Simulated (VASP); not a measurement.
# MgTi2 (P6/mmm) in VASP: further runs

Runs on MgTi2. Level: PBE. Tasks: single point, relaxation of cell and atoms.

Everything below comes from runs of VASP 6.6.1. Logs are shortened: lines on timing, memory, paths and dates and some standing lists are left out, and cuts for length are marked.

### Step 1. The cell of the first run

The structure is hexagonal, space group P6/mmm (No. 191). The conventional cell has a = 4.746 Å, b = 4.746 Å, c = 2.814 Å, α = 90.00°, β = 90.00°, γ = 120.00°. Within 3.7 Å of Mg (site symmetry 6/mmm) lie 2 Mg at 2.81 Å and 12 Ti at 3.08 Å. Within 3.6 Å of Ti (site symmetry -6m2) lie 5 Ti at 2.74 to 2.81 Å and 6 Mg at 3.08 Å.

The cell was generated, and may not be a known phase.

### Step 2. Single point, PBE

INCAR reads:

```
SYSTEM = MgTi2
PREC = Accurate
ENCUT = 520
EDIFF = 1E-6
ISMEAR = 0
SIGMA = 0.1
LREAL = .FALSE.
LASPH = .TRUE.
NELM = 100
ALGO = Normal
ISIF = 2
LWAVE = .FALSE.
LCHARG = .TRUE.
GGA = PE
LELF = .TRUE.
LVHAR = .TRUE.
NBANDS = 20
```

KPOINTS reads:

```
regular mesh
0
G
  12 12 16
  0 0 0
```

POSCAR reads:

```
MgTi2
1.0
    4.7462431482      0.0000000000      0.0000000000
   -2.3731215741      4.1103671389      0.0000000000
    0.0000000000      0.0000000000      2.8144530934
Mg Ti
1 2
Direct
    0.0000000000      0.0000000000      0.0000000000
    0.3333333333      0.6666666667      0.5000000000
    0.6666666667      0.3333333333      0.5000000000
```

Potentials or basis: VASP PAW PBE potentials, release 64 (Mg, Ti_sv).

Run with:

```bash
> cat potpaw_PBE.64/Mg/POTCAR potpaw_PBE.64/Ti_sv/POTCAR > POTCAR
> mpirun -np 1 vasp_std > vasp.out
```

OUTCAR:

```text
SYSTEM = MgTi2
   PREC = Accurate
   ENCUT = 520
   EDIFF = 1E-6
   ISMEAR = 0
   LREAL = .FALSE.
   LASPH = .TRUE.
   NELM = 100
   ISIF = 2
   GGA = PE

 ion  position               nearest neighbor table
   1  0.000  0.000  0.000-   2 3.08   3 3.08   2 3.08   3 3.08   3 3.08   3 3.08   2 3.08   2 3.08
                             3 3.08   3 3.08   2 3.08   2 3.08
   2  0.333  0.667  0.500-   3 2.74   3 2.74   3 2.74   1 3.08   1 3.08   1 3.08   1 3.08   1 3.08
                             1 3.08
   3  0.667  0.333  0.500-   2 2.74   2 2.74   2 2.74   1 3.08   1 3.08   1 3.08   1 3.08   1 3.08
                             1 3.08

  LATTYP: Found a hexagonal cell.
 ALAT       =     4.7462431482
 C/A-ratio  =     0.5929854425

  Lattice vectors:

 A1 = (   4.7462431482,   0.0000000000,   0.0000000000)
 A2 = (  -2.3731215741,   4.1103671389,   0.0000000000)
 A3 = (   0.0000000000,   0.0000000000,   2.8144530934)

Analysis of symmetry for initial positions (statically):
=====================================================================
 Subroutine PRICEL returns:
 Original cell was already a primitive cell.

 Routine SETGRP: Setting up the symmetry group for a
 hexagonal supercell.

 Subroutine GETGRP returns: Found 24 space group operations
 (whereof 24 operations were pure point group operations)
 out of a pool of 24 trial point group operations.

The static configuration has the point symmetry D_6h.

Analysis of symmetry for dynamics (positions and initial velocities):
=====================================================================
 Subroutine PRICEL returns:
 Original cell was already a primitive cell.

 Routine SETGRP: Setting up the symmetry group for a
 hexagonal supercell.

 Subroutine GETGRP returns: Found 24 space group operations
 (whereof 24 operations were pure point group operations)
 out of a pool of 24 trial point group operations.

The dynamic configuration has the point symmetry D_6h.

 Subroutine INISYM returns: Found 24 space group operations
 (whereof 24 operations are pure point group operations),
 and found     1 'primitive' translations

----------------------------------------------------------------------------------------

                                     Primitive cell

  volume of cell :      54.9066

  direct lattice vectors                    reciprocal lattice vectors
     4.746243148  0.000000000  0.000000000     0.210692956  0.121643635  0.000000000
    -2.373121574  4.110367139  0.000000000     0.000000000  0.243287270  0.000000000
     0.000000000  0.000000000  2.814453093     0.000000000  0.000000000  0.355308817

  length of vectors
     4.746243148  4.746243148  2.814453093     0.243287270  0.243287270  0.355308817

  position of ions in fractional coordinates (direct lattice)
     0.000000000  0.000000000  0.000000000
     0.333333333  0.666666667  0.500000000
     0.666666667  0.333333333  0.500000000

  ion indices of the primitive-cell ions
   primitive index   ion index
                 1           1
                 2           2
                 3           3

----------------------------------------------------------------------------------------

 KPOINTS: regular mesh

Automatic generation of k-mesh.
 Grid dimensions read from file:
 generate k-points for:   12   12   16

 Generating k-lattice:

  Cartesian coordinates                     Fractional coordinates (reciprocal lattice)
     0.017557746  0.010136970  0.000000000     0.083333333  0.000000000  0.000000000
     0.000000000  0.020273939  0.000000000     0.000000000  0.083333333  0.000000000
     0.000000000  0.000000000  0.022206801     0.000000000  0.000000000  0.062500000

  Length of vectors
     0.020273939  0.020273939  0.022206801

  Shift w.r.t. Gamma in fractional coordinates (k-lattice)
     0.000000000  0.000000000  0.000000000

 Subroutine IBZKPT returns following result:
 ===========================================

 Found    171 irreducible k-points:

 Following reciprocal coordinates:
            Coordinates               Weight
  0.000000  0.000000  0.000000      1.000000
  0.083333  0.000000  0.000000      6.000000
  0.166667  0.000000  0.000000      6.000000
  0.250000  0.000000  0.000000      6.000000
  0.333333  0.000000  0.000000      6.000000
  0.416667  0.000000  0.000000      6.000000
[... 16 lines left out ...]
  0.250000  0.000000  0.062500     12.000000
  0.333333  0.000000  0.062500     12.000000
 [... further k-points ...]
   k-points           NKPTS =    171   k-points in BZ     NKDIM =    171   number of bands    NBANDS=     20
   number of dos      NEDOS =    301   number of ions     NIONS =      3
   total plane-waves  NPLWV =  31104
   dimension x,y,z NGX =    36 NGY =   36 NGZ =   24
   dimension x,y,z NGXF=    72 NGYF=   72 NGZF=   48
   ions per type =               1   2
   NGX,Y,Z   is equivalent  to a cutoff of  12.61, 12.61, 14.18 a.u.
   NGXF,Y,Z  is equivalent  to a cutoff of  25.22, 25.22, 28.35 a.u.
 SYSTEM =  MgTi2
   PREC   = accura    normal or accurate (medium, high low for compatibility)
   ISTART =      0    job   : 0-new  1-cont  2-samecut
   ICHARG =      2    charge: 1-file 2-atom 10-const
   ISPIN  =      1    spin polarized calculation?
   LNONCOLLINEAR =      F non collinear calculations
   LSORBIT =      F    spin-orbit coupling
   LASPH  =      T    aspherical Exc in radial PAW
   ENCUT  =  520.0 eV  38.22 Ry    6.18 a.u.   8.82  8.82  5.23*2*pi/ulx,y,z
   NELM   =    100;   NELMIN=  2; NELMDL= -5     # of ELM steps
   EDIFF  = 0.1E-05   stopping-criterion for ELM
   LREAL  =      F    real-space projection
[... 7 lines left out ...]
   TEBEG  =    0.0;   TEEND  =   0.0 temperature during run
   PSTRESS=    0.0 pullay stress
   NELECT =      26.0000    total number of electrons
   NUPDOWN=      -1.0000    fix difference up-down
   EMIN   =  10.00;   EMAX   =-10.00  energy-range for DOS
   EFERMI =   0.00;   METHOD = LEGACY
   ISMEAR =     0;   SIGMA  =   0.10  broadening in eV -4-tet -1-fermi 0-gaus
   EFERMI_NEDOS =   21; number of points for ismear=-14 and -15
   IALGO  =     38    algorithm
   IMIX   =      4    mixing-type and parameters
     AMIX     =   0.40;   BMIX     =  1.00
     AMIX_MAG =   1.60;   BMIX_MAG =  1.00
  volume/ion in A,a.u.               =      18.30       123.51
  Fermi-wavevector in a.u.,A,eV,Ry     =   1.276021  2.411330 22.153400  1.628229
  Thomas-Fermi vector in A             =   2.408700
   LORBIT       =      0    0 simple, 1 ext, 2 COOP (PROOUT), +10 PAW based schemes
   GGA     = PE    functional components
   LHFCALC =     F    Hartree Fock is set to
   AEXX    =    0.0000 exact exchange contribution
   IVDW    =     0    specifies the selected vdW correction
   LEPSILON=     F    determine dielectric tensor
   LRPA    =     F    only Hartree local field effects (RPA)
 non-spin polarized calculation
 Gauss-broadening in eV      SIGMA  =   0.10
  energy-cutoff  :      520.00
  volume of cell :       54.91
 maximum number of plane-waves:      1504
 NGX is ok and might be reduce to    36
   NGX = 17   NGY = 17   NGZ = 11

 number of electron      26.0000007 magnetization

 Free energy of the ion-electron system (eV)
  ---------------------------------------------------
  ext. energy  EPLUGINS =         0.00000000
  ---------------------------------------------------
  free energy    TOTEN  =       -16.43758724 eV

  energy without entropy =      -16.40943726  energy(sigma->0) =      -16.42351225

 E-fermi :   6.0766     XC(G=0): -10.5628

 val. band max:        6.0749628327   @ k =   0.2500   0.1667   0.0000
 cond. band min:       6.0824342997   @ k =   0.5000   0.0000   0.0625
 fundamental gap:      0.0074714670
 Fermi energy:         6.0766247498

 k-point     1 :       0.0000    0.0000    0.0000
  band No.  band energies     occupation
      1     -50.5764      2.00000
      2     -50.4565      2.00000
      3     -26.9815      2.00000
      4     -26.9815      2.00000
      5     -26.5855      2.00000
      6     -26.5855      2.00000
[... 12 lines left out ...]
     19       9.1486      0.00000
     20      10.3235      0.00000

 k-point     2 :       0.0833    0.0000    0.0000
  band No.  band energies     occupation
      1     -50.5746      2.00000
      2     -50.4583      2.00000
      3     -26.9841      2.00000
      4     -26.9767      2.00000
      5     -26.5906      2.00000
      6     -26.5829      2.00000
[... 12 lines left out ...]
     19       9.1620      0.00000
     20      10.1035      0.00000

 k-point     3 :       0.1667    0.0000    0.0000
  band No.  band energies     occupation
      1     -50.5694      2.00000
      2     -50.4637      2.00000
      3     -26.9909      2.00000
      4     -26.9629      2.00000
      5     -26.6052      2.00000
      6     -26.5757      2.00000
[... 12 lines left out ...]
     19       9.1971      0.00000
     20       9.6726      0.00000

 k-point     4 :       0.2500    0.0000    0.0000
  band No.  band energies     occupation
      1     -50.5613      2.00000
      2     -50.4719      2.00000
      3     -26.9999      2.00000
      4     -26.9420      2.00000
      5     -26.6271      2.00000
      6     -26.5664      2.00000
[... 12 lines left out ...]
     19       9.1690      0.00000
     20       9.2522      0.00000

 k-point     5 :       0.3333    0.0000    0.0000
  band No.  band energies     occupation
      1     -50.5512      2.00000
      2     -50.4820      2.00000
      3     -27.0086      2.00000
      4     -26.9178      2.00000
      5     -26.6523      2.00000
      6     -26.5574      2.00000
[... 12 lines left out ...]
     19       8.9834      0.00000
     20       9.1720      0.00000
[... 353 lines left out ...]
      6     -26.5858      2.00000
[... 12 lines left out ...]
     19       9.0837      0.00000
     20      10.3002      0.00000

 k-point    22 :       0.1667    0.0000    0.0625
  band No.  band energies     occupation
      1     -50.5671      2.00000
      2     -50.4615      2.00000
      3     -26.9886      2.00000
      4     -26.9606      2.00000
      5     -26.6036      2.00000
      6     -26.5822      2.00000
[... 12 lines left out ...]
     19       9.1209      0.00000
     20       9.8759      0.00000

 k-point    23 :       0.2500    0.0000    0.0625
  band No.  band energies     occupation
      1     -50.5590      2.00000
      2     -50.4698      2.00000
      3     -26.9976      2.00000
      4     -26.9397      2.00000
      5     -26.6255      2.00000
      6     -26.5765      2.00000
[... 12 lines left out ...]
     19       9.1607      0.00000
     20       9.3730      0.00000

 k-point    24 :       0.3333    0.0000    0.0625
  band No.  band energies     occupation
      1     -50.5490      2.00000
      2     -50.4799      2.00000
      3     -27.0062      2.00000
      4     -26.9156      2.00000
      5     -26.6506      2.00000
      6     -26.5694      2.00000
[... 12 lines left out ...]
     19       8.8886      0.00000
     20       9.2374      0.00000

 [... further k-points ...]
[... 5 lines left out ...]
  --------------------------------------------------------------------------------------
  -------------------------------------------------------------------------------------
  Total       -0.0439572     -0.0439572     -0.0272529      0.0000000      0.0000000     -0.0000000
  in kB       -1.2826723     -1.2826723     -0.7952419      0.0000000      0.0000000     -0.0000000
  external PRESSURE =      -1.1201955 kB  Pullay stress =       0.0000000 kB

 VOLUME and BASIS-vectors are now :
 -----------------------------------------------------------------------------
  energy-cutoff  :      520.00
  volume of cell :       54.91
      direct lattice vectors                 reciprocal lattice vectors
     4.746243148  0.000000000  0.000000000     0.210692956  0.121643635  0.000000000
    -2.373121574  4.110367139  0.000000000     0.000000000  0.243287270  0.000000000
     0.000000000  0.000000000  2.814453093     0.000000000  0.000000000  0.355308817

 POSITION                                       TOTAL-FORCE (eV/Angst)
 -----------------------------------------------------------------------------------
      0.00000      0.00000      0.00000         0.000000      0.000000     -0.000000
     -0.00000      2.74024      1.40723         0.000000     -0.000000      0.000000
      2.37312      1.37012      1.40723        -0.000000      0.000000     -0.000000
 -----------------------------------------------------------------------------------
    total drift:                                0.000000      0.000000     -0.000000

  FREE ENERGIE OF THE ION-ELECTRON SYSTEM (eV)
  ---------------------------------------------------
  free  energy   TOTEN  =       -16.4375872384 eV

  energy  without entropy=      -16.4094372602  energy(sigma->0) =      -16.42351225
```

It took 59 s on 1 thread of Intel Xeon 6975P-C (Granite Rapids), shared host; peak memory 0.31 GiB.

What came out:

| Quantity | Value |
| --- | --- |
| Free energy | -16.4376 eV |
| Pressure | -0.1 GPa |
| Band gap on the k mesh | zero (bands 13 and 14 overlap by 0.95 eV) |

Levels at points of the mesh, in eV from the Fermi level:
| k point | band 9 | band 10 | band 11 | band 12 | band 13 | band 14 | band 15 | band 16 | band 17 | band 18 |
| --- | --- | --- | --- | --- | --- | --- | --- | --- | --- | --- |
| (0.00, 0.00, 0.00) | -6.31 | -1.04 | -1.04 | -1.01 | -0.14 | 0.20 | 0.20 | 2.11 | 2.11 | 3.07 |
| (0.50, 0.00, 0.00) | -4.28 | -3.83 | -1.62 | -0.44 | -0.33 | -0.06 | 0.26 | 1.95 | 2.14 | 2.20 |
| (0.00, 0.00, 0.50) | -2.53 | -1.33 | -1.04 | -1.04 | 0.65 | 0.65 | 0.76 | 0.76 | 1.24 | 1.24 |
| (0.50, 0.00, 0.50) | -2.10 | -1.61 | -0.95 | -0.73 | -0.33 | 0.35 | 0.53 | 1.63 | 2.75 | 3.23 |

(Part 1 of 2 ends here.)

The gap in the log of VASP goes by the Fermi energy; the results here count the filled bands.